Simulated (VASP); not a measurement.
# MnRh (Pm-3m) in VASP: single point with r2SCAN

Aim: the single point of MnRh with r2SCAN.

Everything below comes from runs of VASP 6.6.1. Logs are shortened: lines on timing, memory, paths and dates and some standing lists are left out, and cuts for length are marked.

### 1 The cell of the first run

Symmetry: Pm-3m, No. 221, cubic system. Conventional cell: a = 3.044 Å, b = 3.044 Å, c = 3.044 Å, α = 90.00°, β = 90.00°, γ = 90.00°. Mn (site symmetry m-3m) has 8 Rh at 2.64 Å and 6 Mn at 3.04 Å within 3.5 Å. Rh (site symmetry m-3m) has 8 Mn at 2.64 Å and 6 Rh at 3.04 Å within 3.5 Å.

### 2 Single point, r2SCAN, collinear spin, ferromagnetic start

Contents of POSCAR:

```
MnRh
1.0
    3.0440000000      0.0000000000      0.0000000000
    0.0000000000      3.0440000000      0.0000000000
    0.0000000000      0.0000000000      3.0440000000
Mn Rh
1 1
Direct
    0.0000000000      0.0000000000      0.0000000000
    0.5000000000      0.5000000000      0.5000000000
```

Contents of INCAR.step1:

```
SYSTEM = MnRh
PREC = Accurate
ENCUT = 550
ISMEAR = 0
SIGMA = 0.1
LREAL = .False.
LASPH = .True.
NELM = 200
ISPIN = 2
MAGMOM = 4 0
LMAXMIX = 4
NBANDS = 25
GGA = PE
ALGO = Normal
EDIFF = 1E-5
LWAVE = .True.
LCHARG = .False.
GGA_COMPAT = .False.
```

Contents of INCAR.step2:

```
SYSTEM = MnRh
PREC = Accurate
ENCUT = 550
EDIFF = 1E-6
ISMEAR = 0
SIGMA = 0.1
LREAL = .False.
LASPH = .True.
NELM = 200
ALGO = Normal
ISIF = 2
LWAVE = .False.
LCHARG = .False.
ISPIN = 2
MAGMOM = 4 0
LORBIT = 11
LMAXMIX = 4
METAGGA = R2SCAN
LMIXTAU = .True.
NBANDS = 25
ISTART = 1
GGA_COMPAT = .False.
```

Contents of KPOINTS:

```
Automatic mesh
0
Gamma
  7 7 7
  0 0 0
```

Potentials or basis: VASP PAW PBE potentials, release 64 (Mn_pv, Rh_pv).

Started as:

```console
$ cat potpaw_PBE.64/Mn_pv/POTCAR potpaw_PBE.64/Rh_pv/POTCAR > POTCAR
$ cp INCAR.step1 INCAR
$ mpirun -np 1 vasp_std > vasp.out
$ cp INCAR.step2 INCAR
$ mpirun -np 1 vasp_std > vasp.out
```

OUTCAR:

```text
SYSTEM = MnRh
   PREC = Accurate
   ENCUT = 550
   EDIFF = 1E-6
   ISMEAR = 0
   LREAL = .False.
   LASPH = .True.
   NELM = 200
   ISIF = 2
   ISPIN = 2
   LORBIT = 11
   METAGGA = R2SCAN
   ISTART = 1

 ion  position               nearest neighbor table
   1  0.000  0.000  0.000-   2 2.64   2 2.64   2 2.64   2 2.64   2 2.64   2 2.64   2 2.64   2 2.64

   2  0.500  0.500  0.500-   1 2.64   1 2.64   1 2.64   1 2.64   1 2.64   1 2.64   1 2.64   1 2.64

  LATTYP: Found a simple cubic cell.
 ALAT       =     3.0440000000

  Lattice vectors:

 A1 = (   3.0440000000,   0.0000000000,   0.0000000000)
 A2 = (   0.0000000000,   3.0440000000,   0.0000000000)
 A3 = (   0.0000000000,   0.0000000000,   3.0440000000)

Analysis of symmetry for initial positions (statically):
=====================================================================
 Subroutine PRICEL returns:
 Original cell was already a primitive cell.

 Routine SETGRP: Setting up the symmetry group for a
 simple cubic supercell.

 Subroutine GETGRP returns: Found 48 space group operations
 (whereof 48 operations were pure point group operations)
 out of a pool of 48 trial point group operations.

The static configuration has the point symmetry O_h .

Analysis of symmetry for dynamics (positions and initial velocities):
=====================================================================
 Subroutine PRICEL returns:
 Original cell was already a primitive cell.

 Routine SETGRP: Setting up the symmetry group for a
 simple cubic supercell.

 Subroutine GETGRP returns: Found 48 space group operations
 (whereof 48 operations were pure point group operations)
 out of a pool of 48 trial point group operations.

The dynamic configuration has the point symmetry O_h .

Analysis of structural, dynamic, and magnetic symmetry:
=====================================================================
 Subroutine PRICEL returns:
 Original cell was already a primitive cell.

 Routine SETGRP: Setting up the symmetry group for a
 simple cubic supercell.

 Subroutine GETGRP returns: Found 48 space group operations
 (whereof 48 operations were pure point group operations)
 out of a pool of 48 trial point group operations.

The overall configuration has the point symmetry O_h .

 Subroutine INISYM returns: Found 48 space group operations
 (whereof 48 operations are pure point group operations),
 and found     1 'primitive' translations

----------------------------------------------------------------------------------------

                                     Primitive cell

  volume of cell :      28.2055

  direct lattice vectors                    reciprocal lattice vectors
     3.044000000  0.000000000  0.000000000     0.328515112  0.000000000  0.000000000
     0.000000000  3.044000000  0.000000000     0.000000000  0.328515112  0.000000000
     0.000000000  0.000000000  3.044000000     0.000000000  0.000000000  0.328515112

  length of vectors
     3.044000000  3.044000000  3.044000000     0.328515112  0.328515112  0.328515112

  position of ions in fractional coordinates (direct lattice)
     0.000000000  0.000000000  0.000000000
     0.500000000  0.500000000  0.500000000

  ion indices of the primitive-cell ions
   primitive index   ion index
                 1           1
                 2           2

----------------------------------------------------------------------------------------

 KPOINTS: Automatic mesh

Automatic generation of k-mesh.
 Grid dimensions read from file:
 generate k-points for:    7    7    7

 Generating k-lattice:

  Cartesian coordinates                     Fractional coordinates (reciprocal lattice)
     0.046930730  0.000000000  0.000000000     0.142857143  0.000000000  0.000000000
     0.000000000  0.046930730  0.000000000     0.000000000  0.142857143  0.000000000
     0.000000000  0.000000000  0.046930730     0.000000000  0.000000000  0.142857143

  Length of vectors
     0.046930730  0.046930730  0.046930730

  Shift w.r.t. Gamma in fractional coordinates (k-lattice)
     0.000000000  0.000000000  0.000000000

 Subroutine IBZKPT returns following result:
 ===========================================

 Found     20 irreducible k-points:

 Following reciprocal coordinates:
            Coordinates               Weight
  0.000000  0.000000  0.000000      1.000000
  0.142857  0.000000  0.000000      6.000000
  0.285714  0.000000  0.000000      6.000000
  0.428571  0.000000  0.000000      6.000000
  0.142857  0.142857  0.000000     12.000000
  0.285714  0.142857  0.000000     24.000000
[... 12 lines left out ...]
  0.428571  0.428571  0.285714     24.000000
  0.428571  0.428571  0.428571      8.000000
   k-points           NKPTS =     20   k-points in BZ     NKDIM =     20   number of bands    NBANDS=     25
   number of dos      NEDOS =    301   number of ions     NIONS =      2
   total plane-waves  NPLWV =  13824
   dimension x,y,z NGX =    24 NGY =   24 NGZ =   24
   dimension x,y,z NGXF=    48 NGYF=   48 NGZF=   48
   ions per type =               1   1
   NGX,Y,Z   is equivalent  to a cutoff of  13.11, 13.11, 13.11 a.u.
   NGXF,Y,Z  is equivalent  to a cutoff of  26.21, 26.21, 26.21 a.u.
 SYSTEM =  MnRh
   PREC   = accura    normal or accurate (medium, high low for compatibility)
   ISTART =      1    job   : 0-new  1-cont  2-samecut
   ICHARG =      0    charge: 1-file 2-atom 10-const
   ISPIN  =      2    spin polarized calculation?
   LNONCOLLINEAR =      F non collinear calculations
   LSORBIT =      F    spin-orbit coupling
   LASPH  =      T    aspherical Exc in radial PAW
   ENCUT  =  550.0 eV  40.42 Ry    6.36 a.u.   5.82  5.82  5.82*2*pi/ulx,y,z
   NELM   =    200;   NELMIN=  2; NELMDL=  0     # of ELM steps
   EDIFF  = 0.1E-05   stopping-criterion for ELM
   LREAL  =      F    real-space projection
   EDIFFG = 0.1E-04   stopping-criterion for IOM
   NSW    =      0    number of steps for IOM
   IBRION =     -1    ionic relax: 0-MD 1-quasi-New 2-CG
   NFREE  =      0    steps in history (QN), initial steepest desc. (CG)
   ISIF   =      2    stress and relaxation
   ISYM   =      2    0-nonsym 1-usesym 2-fastsym
   POTIM  = 0.5000    time-step for ionic-motion
   TEBEG  =    0.0;   TEEND  =   0.0 temperature during run
   PSTRESS=    0.0 pullay stress
   NELECT =      28.0000    total number of electrons
   NUPDOWN=      -1.0000    fix difference up-down
   EMIN   =  10.00;   EMAX   =-10.00  energy-range for DOS
   EFERMI =   0.00;   METHOD = LEGACY
   ISMEAR =     0;   SIGMA  =   0.10  broadening in eV -4-tet -1-fermi 0-gaus
   EFERMI_NEDOS =   21; number of points for ismear=-14 and -15
   IALGO  =     38    algorithm
   IMIX   =      4    mixing-type and parameters
     AMIX     =   0.40;   BMIX     =  1.00
     AMIX_MAG =   1.60;   BMIX_MAG =  1.00
  volume/ion in A,a.u.               =      14.10        95.17
  Fermi-wavevector in a.u.,A,eV,Ry     =   1.633113  3.086136 36.287521  2.667058
  Thomas-Fermi vector in A             =   2.724972
   LORBIT       =     11    0 simple, 1 ext, 2 COOP (PROOUT), +10 PAW based schemes
   METAGGA = R2SCAN    functional components
   LHFCALC =     F    Hartree Fock is set to
   AEXX    =    0.0000 exact exchange contribution
   IVDW    =     0    specifies the selected vdW correction
   LEPSILON=     F    determine dielectric tensor
   LRPA    =     F    only Hartree local field effects (RPA)
 spin polarized calculation
 Gauss-broadening in eV      SIGMA  =   0.10
  energy-cutoff  :      550.00
  volume of cell :       28.21
 maximum number of plane-waves:       846
 NGX is ok and might be reduce to    24
   NGX = 11   NGY = 11   NGZ = 11

 number of electron      28.0000021 magnetization       4.1577942

 Free energy of the ion-electron system (eV)
  ---------------------------------------------------
  ext. energy  EPLUGINS =         0.00000000
  ---------------------------------------------------
  free energy    TOTEN  =       -39.77983566 eV

  energy without entropy =      -39.76823410  energy(sigma->0) =      -39.77403488

 E-fermi :   9.1429     XC(G=0): -14.2512

 val. band max:        9.1288418419   @ k =   0.2857   0.2857   0.1429
 cond. band min:       9.1446306542   @ k =   0.2857   0.1429   0.1429
 fundamental gap:      0.0157888123
 Fermi energy:         9.1428862101

 spin component 1

 k-point     1 :       0.0000    0.0000    0.0000
  band No.  band energies     occupation
      1     -42.7099      1.00000
      2     -42.7099      1.00000
      3     -42.7099      1.00000
      4     -38.3301      1.00000
      5     -38.3301      1.00000
      6     -38.3301      1.00000
[... 17 lines left out ...]
     24      28.0670      0.00000
     25      29.8695      0.00000
[... 508 lines left out ...]
      2     -42.7403      1.00000
      3     -42.7403      1.00000
      4     -38.4268      1.00000
      5     -38.4268      1.00000
      6     -38.4251      1.00000
[... 17 lines left out ...]
     24      22.3232      0.00000
     25      27.3299      0.00000
 Fermi energy:         9.1428862101

 spin component 2

 k-point     1 :       0.0000    0.0000    0.0000
  band No.  band energies     occupation
      1     -37.8816      1.00000
      2     -37.8816      1.00000
      3     -37.8816      1.00000
      4     -37.3260      1.00000
      5     -37.3260      1.00000
      6     -37.3260      1.00000
[... 17 lines left out ...]
     24      29.9180      0.00000
     25      29.9180      0.00000
[... 509 lines left out ...]
      3     -37.9141      1.00000
      4     -37.4399      1.00000
      5     -37.4399      1.00000
      6     -37.4217      1.00000
[... 17 lines left out ...]
     24      22.9873      0.00000
     25      28.4418      0.00000

------------------------ aborting loop because EDIFF is reached ----------------------------------------

  FORCE on cell =-STRESS in cart. coord.  units (eV):
  Direction    XX          YY          ZZ          XY          YZ          ZX
  --------------------------------------------------------------------------------------
  -------------------------------------------------------------------------------------
  Total       -0.5450137     -0.5450137     -0.5450137     -0.0000000      0.0000000      0.0000000
  in kB      -30.9587963    -30.9587963    -30.9587963     -0.0000000      0.0000000      0.0000000
  external PRESSURE =     -30.9587963 kB  Pullay stress =       0.0000000 kB

 VOLUME and BASIS-vectors are now :
 -----------------------------------------------------------------------------
  energy-cutoff  :      550.00
  volume of cell :       28.21
      direct lattice vectors                 reciprocal lattice vectors
     3.044000000  0.000000000  0.000000000     0.328515112  0.000000000  0.000000000
     0.000000000  3.044000000  0.000000000     0.000000000  0.328515112  0.000000000
     0.000000000  0.000000000  3.044000000     0.000000000  0.000000000  0.328515112

 POSITION                                       TOTAL-FORCE (eV/Angst)
 -----------------------------------------------------------------------------------
      0.00000      0.00000      0.00000         0.000000      0.000000      0.000000
      1.52200      1.52200      1.52200         0.000000      0.000000      0.000000
 -----------------------------------------------------------------------------------
    total drift:                                0.000000      0.000000     -0.000000

  FREE ENERGIE OF THE ION-ELECTRON SYSTEM (eV)
  ---------------------------------------------------
  free  energy   TOTEN  =       -39.7798356633 eV

  energy  without entropy=      -39.7682341028  energy(sigma->0) =      -39.77403488

 total charge

# of ion       s       p       d       tot
------------------------------------------
    1        0.372   6.272   4.909  11.553
    2        0.397   6.261   7.191  13.850
--------------------------------------------------
tot          0.770  12.533  12.101  25.403

 magnetization (x)

# of ion       s       p       d       tot
------------------------------------------
    1        0.022   0.011   3.723   3.756
    2       -0.031  -0.033   0.441   0.377
--------------------------------------------------
tot         -0.009  -0.022   4.165   4.133
```

Run time: 67 s. Hardware: 1 thread of Intel Xeon 8481C, shared host; peak memory 0.17 GiB.

Results:

| Item | Value |
| --- | --- |
| Free energy | -39.7798 eV |
| Pressure | -3.1 GPa |
| Net moment | 4.16 μB per cell |
| Site moments | Mn +3.76; Rh +0.38 μB |
| Valence electrons inside the program's atomic spheres | Mn 11.55; Rh 13.85 |

Caveat: the cell stands under tension; the PAW data sets were made with another functional, which shifts forces and pressure a little.
